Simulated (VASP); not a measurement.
# Sn2GeTe3 (P-3m1) in VASP: single point with r2SCAN

Aim: the single point of Sn2GeTe3 with r2SCAN.

Everything below comes from runs of VASP 6.6.1. Logs are shortened: lines on timing, memory, paths and dates and some standing lists are left out, and cuts for length are marked.

## Step 1: The cell of the first run

Symmetry: P-3m1, No. 164, trigonal system. The conventional cell has a = 4.426 Å, b = 4.426 Å, c = 10.983 Å, α = 90.00°, β = 90.00°, γ = 120.00°. Within 4.2 Å of Sn (site symmetry 3m) lie 6 Te at 3.18 to 3.20 Å. Within 4.0 Å of Ge (site symmetry -3m) lie 6 Te at 3.05 Å. Te (site symmetry 3m) has 3 Ge at 3.05 Å and 3 Sn at 3.20 Å within 4.0 Å. Within 4.2 Å of Te (site symmetry -3m) lie 6 Sn at 3.18 Å.

## Step 2: Single point, r2SCAN

File POSCAR:

```
Sn2GeTe3
1.0
    4.4263300000      0.0000000000      0.0000000000
   -2.2131700000      3.8333100000      0.0000000000
    0.0000000000      0.0000000000     10.9834600000
Sn Ge Te
2 1 3
Direct
    0.3333333333      0.6666666667      0.8271300000
    0.6666666667      0.3333333333      0.1728600000
    0.0000000000      0.0000000000      0.5000000000
    0.3333333333      0.6666666667      0.3480900000
    0.6666666667      0.3333333333      0.6519100000
    0.0000000000      0.0000000000      0.0000000000
```

File INCAR.step1:

```
SYSTEM = Sn2GeTe3
  ALGO = Normal
  EDIFF = 1E-4
  ENCUT = 520
  GGA = PE
  ISMEAR = 0
  LASPH = .TRUE.
  LCHARG = .FALSE.
  LREAL = .FALSE.
  LWAVE = .TRUE.
  NBANDS = 39
  NELM = 60
  PREC = Accurate
  SIGMA = 0.01
```

File INCAR.step2:

```
SYSTEM = Sn2GeTe3
  ALGO = Normal
  EDIFF = 1E-6
  ENCUT = 520
  ISIF = 2
  ISMEAR = 0
  ISTART = 1
  LASPH = .TRUE.
  LCHARG = .FALSE.
  LMIXTAU = .TRUE.
  LREAL = .FALSE.
  LWAVE = .FALSE.
  METAGGA = R2SCAN
  NBANDS = 39
  NELM = 60
  PREC = Accurate
  SIGMA = 0.01
```

File KPOINTS:

```
k-points
0
G
  6 6 2
  0 0 0
```

Potentials or basis: VASP PAW PBE potentials, release 64 (Sn_d, Ge_d, Te).

Launch:

```bash
$ cat potpaw_PBE.64/Sn_d/POTCAR potpaw_PBE.64/Ge_d/POTCAR potpaw_PBE.64/Te/POTCAR > POTCAR
$ cp INCAR.step1 INCAR
$ mpirun -np 1 vasp_std > vasp.out
$ cp INCAR.step2 INCAR
$ mpirun -np 1 vasp_std > vasp.out
```

OUTCAR:

```text
SYSTEM = Sn2GeTe3
   EDIFF = 1E-6
   ENCUT = 520
   ISIF = 2
   ISMEAR = 0
   ISTART = 1
   LASPH = .TRUE.
   LREAL = .FALSE.
   METAGGA = R2SCAN
   NELM = 60
   PREC = Accurate

 ion  position               nearest neighbor table
   1  0.333  0.667  0.827-   6 3.18   6 3.18   6 3.18   5 3.20   5 3.20   5 3.20
   2  0.667  0.333  0.173-   6 3.18   6 3.18   6 3.18   4 3.20   4 3.20   4 3.20
   3  0.000  0.000  0.500-   4 3.05   5 3.05   5 3.05   4 3.05   4 3.05   5 3.05
   4  0.333  0.667  0.348-   3 3.05   3 3.05   3 3.05   2 3.20   2 3.20   2 3.20
   5  0.667  0.333  0.652-   3 3.05   3 3.05   3 3.05   1 3.20   1 3.20   1 3.20
   6  0.000  0.000  0.000-   2 3.18   2 3.18   2 3.18   1 3.18   1 3.18   1 3.18

  LATTYP: Found a hexagonal cell.
 ALAT       =     4.4263300000
 C/A-ratio  =     2.4813920336

  Lattice vectors:

 A1 = (   4.4263300000,   0.0000000000,   0.0000000000)
 A2 = (  -2.2131700000,   3.8333100000,   0.0000000000)
 A3 = (   0.0000000000,   0.0000000000,  10.9834600000)

Analysis of symmetry for initial positions (statically):
=====================================================================
 Subroutine PRICEL returns:
 Original cell was already a primitive cell.

 Routine SETGRP: Setting up the symmetry group for a
 hexagonal supercell.

 Subroutine GETGRP returns: Found  6 space group operations
 (whereof  6 operations were pure point group operations)
 out of a pool of 24 trial point group operations.

The static configuration has the point symmetry C_3v.

Analysis of symmetry for dynamics (positions and initial velocities):
=====================================================================
 Subroutine PRICEL returns:
 Original cell was already a primitive cell.

 Routine SETGRP: Setting up the symmetry group for a
 hexagonal supercell.

 Subroutine GETGRP returns: Found  6 space group operations
 (whereof  6 operations were pure point group operations)
 out of a pool of 24 trial point group operations.

The dynamic configuration has the point symmetry C_3v.

 Subroutine INISYM returns: Found  6 space group operations
 (whereof  6 operations are pure point group operations),
 and found     1 'primitive' translations

----------------------------------------------------------------------------------------

                                     Primitive cell

  volume of cell :     186.3618

  direct lattice vectors                    reciprocal lattice vectors
     4.426330000  0.000000000  0.000000000     0.225920797  0.130435871  0.000000000
    -2.213170000  3.833310000  0.000000000     0.000000000  0.260871153  0.000000000
[... 89 lines left out ...]
   ISYM   =      2    0-nonsym 1-usesym 2-fastsym
   POTIM  = 0.5000    time-step for ionic-motion
   TEBEG  =    0.0;   TEEND  =   0.0 temperature during run
   PSTRESS=    0.0 pullay stress
   NELECT =      60.0000    total number of electrons
   NUPDOWN=      -1.0000    fix difference up-down
   EMIN   =  10.00;   EMAX   =-10.00  energy-range for DOS
   EFERMI =   0.00;   METHOD = LEGACY
   ISMEAR =     0;   SIGMA  =   0.01  broadening in eV -4-tet -1-fermi 0-gaus
   EFERMI_NEDOS =   21; number of points for ismear=-14 and -15
   IALGO  =     38    algorithm
   IMIX   =      4    mixing-type and parameters
     AMIX     =   0.40;   BMIX     =  1.00
     AMIX_MAG =   1.60;   BMIX_MAG =  1.00
  volume/ion in A,a.u.               =      31.06       209.61
  Fermi-wavevector in a.u.,A,eV,Ry     =   1.122035  2.120338 17.129215  1.258962
  Thomas-Fermi vector in A             =   2.258692
   LORBIT       =      0    0 simple, 1 ext, 2 COOP (PROOUT), +10 PAW based schemes
   METAGGA = R2SCAN    functional components
   LHFCALC =     F    Hartree Fock is set to
   AEXX    =    0.0000 exact exchange contribution
   IVDW    =     0    specifies the selected vdW correction
   LEPSILON=     F    determine dielectric tensor
   LRPA    =     F    only Hartree local field effects (RPA)
 non-spin polarized calculation
 Gauss-broadening in eV      SIGMA  =   0.01
  energy-cutoff  :      520.00
  volume of cell :      186.36
 maximum number of plane-waves:      5092
 NGX is ok and might be reduce to    36
   NGX = 17   NGY = 17   NGZ = 41

 number of electron      60.0000002 magnetization

 Free energy of the ion-electron system (eV)
  ---------------------------------------------------
  ext. energy  EPLUGINS =         0.00000000
  ---------------------------------------------------
  free energy    TOTEN  =      -140.56688167 eV

  energy without entropy =     -140.56688167  energy(sigma->0) =     -140.56688167

 E-fermi :   6.3307     XC(G=0):  -9.9907

 val. band max:        6.2761606597   @ k =   0.0000   0.0000   0.5000
 cond. band min:       6.4278041796   @ k =   0.5000   0.0000   0.5000
 fundamental gap:      0.1516435199
 Fermi energy:         6.3307427634

 k-point     1 :       0.0000    0.0000    0.0000
  band No.  band energies     occupation
      1     -19.7780      2.00000
      2     -19.7779      2.00000
      3     -19.7706      2.00000
      4     -19.7706      2.00000
      5     -19.7703      2.00000
      6     -16.4461      2.00000
[... 577 lines left out ...]
     38      10.8818      0.00000
     39      10.8819      0.00000

------------------------ aborting loop because EDIFF is reached ----------------------------------------

  FORCE on cell =-STRESS in cart. coord.  units (eV):
  Direction    XX          YY          ZZ          XY          YZ          ZX
  --------------------------------------------------------------------------------------
  -------------------------------------------------------------------------------------
  Total       -0.8871943     -0.8871923     -1.2064572      0.0000012      0.0000000     -0.0000000
  in kB       -7.6273276     -7.6273107    -10.3720739      0.0000099      0.0000000     -0.0000000
  external PRESSURE =      -8.5422374 kB  Pullay stress =       0.0000000 kB

 VOLUME and BASIS-vectors are now :
 -----------------------------------------------------------------------------
  energy-cutoff  :      520.00
  volume of cell :      186.36
      direct lattice vectors                 reciprocal lattice vectors
     4.426330000  0.000000000  0.000000000     0.225920797  0.130435871  0.000000000
    -2.213170000  3.833310000  0.000000000     0.000000000  0.260871153  0.000000000
     0.000000000  0.000000000 10.983460000     0.000000000  0.000000000  0.091045991

 POSITION                                       TOTAL-FORCE (eV/Angst)
 -----------------------------------------------------------------------------------
     -0.00000      2.55554      9.08475        -0.000000      0.000000     -0.073389
      2.21316      1.27777      1.89860         0.000000      0.000000      0.073455
      0.00000      0.00000      5.49173         0.000000     -0.000000     -0.000268
     -0.00000      2.55554      3.82323         0.000000     -0.000000     -0.013828
      2.21316      1.27777      7.16023        -0.000000     -0.000000      0.014049
      0.00000      0.00000      0.00000         0.000000     -0.000000     -0.000019
 -----------------------------------------------------------------------------------
    total drift:                                0.000000     -0.000000     -0.000013

  FREE ENERGIE OF THE ION-ELECTRON SYSTEM (eV)
  ---------------------------------------------------
  free  energy   TOTEN  =      -140.5668816681 eV

  energy  without entropy=     -140.5668816681  energy(sigma->0) =     -140.56688167
```

OUTCAR.step1:

```text
SYSTEM = Sn2GeTe3
   EDIFF = 1E-4
   ENCUT = 520
   GGA = PE
   ISMEAR = 0
   LASPH = .TRUE.
   LREAL = .FALSE.
   NELM = 60
[... 811 lines left out ...]
     -0.00000      2.55554      3.82323         0.000000     -0.000000      0.021337
      2.21316      1.27777      7.16023        -0.000000      0.000000     -0.021101
      0.00000      0.00000      0.00000         0.000000     -0.000000     -0.000012
 -----------------------------------------------------------------------------------
    total drift:                                0.000000     -0.000000     -0.000135

  FREE ENERGIE OF THE ION-ELECTRON SYSTEM (eV)
  ---------------------------------------------------
  free  energy   TOTEN  =       -22.8659449346 eV

  energy  without entropy=      -22.8659449310  energy(sigma->0) =      -22.86594493
```

OSZICAR.step1:

```text
N       E                     dE             d eps       ncg     rms          rms(c)
DAV:   1     0.556430105372E+03    0.55643E+03   -0.27479E+04  1301   0.221E+03
DAV:   2     0.737169311773E+02   -0.48271E+03   -0.46675E+03  1092   0.653E+02
DAV:   3    -0.171795613623E+02   -0.90896E+02   -0.88655E+02  1323   0.187E+02
DAV:   4    -0.228419798464E+02   -0.56624E+01   -0.56314E+01  1268   0.516E+01
DAV:   5    -0.230190140374E+02   -0.17703E+00   -0.17698E+00  1438   0.962E+00    0.720E+00
DAV:   6    -0.228582174086E+02    0.16080E+00   -0.33547E-01  1461   0.329E+00    0.470E+00
DAV:   7    -0.228728438210E+02   -0.14626E-01   -0.21325E-01  1272   0.180E+00    0.577E-01
DAV:   8    -0.228651506955E+02    0.76931E-02   -0.39656E-02  1233   0.118E+00    0.566E-01
DAV:   9    -0.228657729110E+02   -0.62222E-03   -0.28212E-03  1257   0.266E-01    0.176E-01
DAV:  10    -0.228659147064E+02   -0.14180E-03   -0.36380E-04  1031   0.112E-01    0.401E-02
DAV:  11    -0.228659449346E+02   -0.30228E-04   -0.70540E-05   707   0.503E-02
   1 F= -.22865945E+02 E0= -.22865945E+02  d E =-.357380E-08
```

Wall time 4.7 min (1 thread of Intel Xeon Platinum 8488C (Sapphire Rapids), shared host); peak memory 0.4 GiB.

Results:

```yaml
Free_energy: -140.5669 eV
Pressure: -0.9 GPa
Largest_force: 0.073 eV/Å
Band_gap_on_the_k_mesh: 0.15 eV (least direct gap 0.28 eV)
```

Forces on the atoms (eV/Å):
```
Sn   0.000  0.000 -0.073
Sn   0.000  0.000  0.073
Ge   0.000  0.000  0.000
Te   0.000  0.000 -0.014
Te   0.000  0.000  0.014
Te   0.000  0.000  0.000
```

Levels at points of the mesh, in eV from the valence-band top:
```csv
k point,band 26,band 27,band 28,band 29,band 30,band 31,band 32,band 33,band 34,band 35
"(0.00, 0.00, 0.00)",-2.01,-1.98,-1.98,-0.96,-0.35,0.76,0.76,1.09,1.15,1.15
"(0.50, 0.00, 0.00)",-3.26,-2.81,-2.52,-1.99,-1.79,1.52,1.63,1.70,1.81,2.53
"(0.00, 0.00, 0.50)",-1.94,-1.84,-1.84,-1.21,0.00,0.28,0.33,0.33,2.26,2.26
"(0.50, 0.00, 0.50)",-3.41,-3.13,-1.90,-1.85,-0.15,0.15,0.28,0.30,3.20,3.43
```

Caveat: the PAW data sets were made with another functional, which shifts forces and pressure a little; spin-orbit coupling is left out, which moves the levels of the heavy elements. A k mesh can miss the band edges.
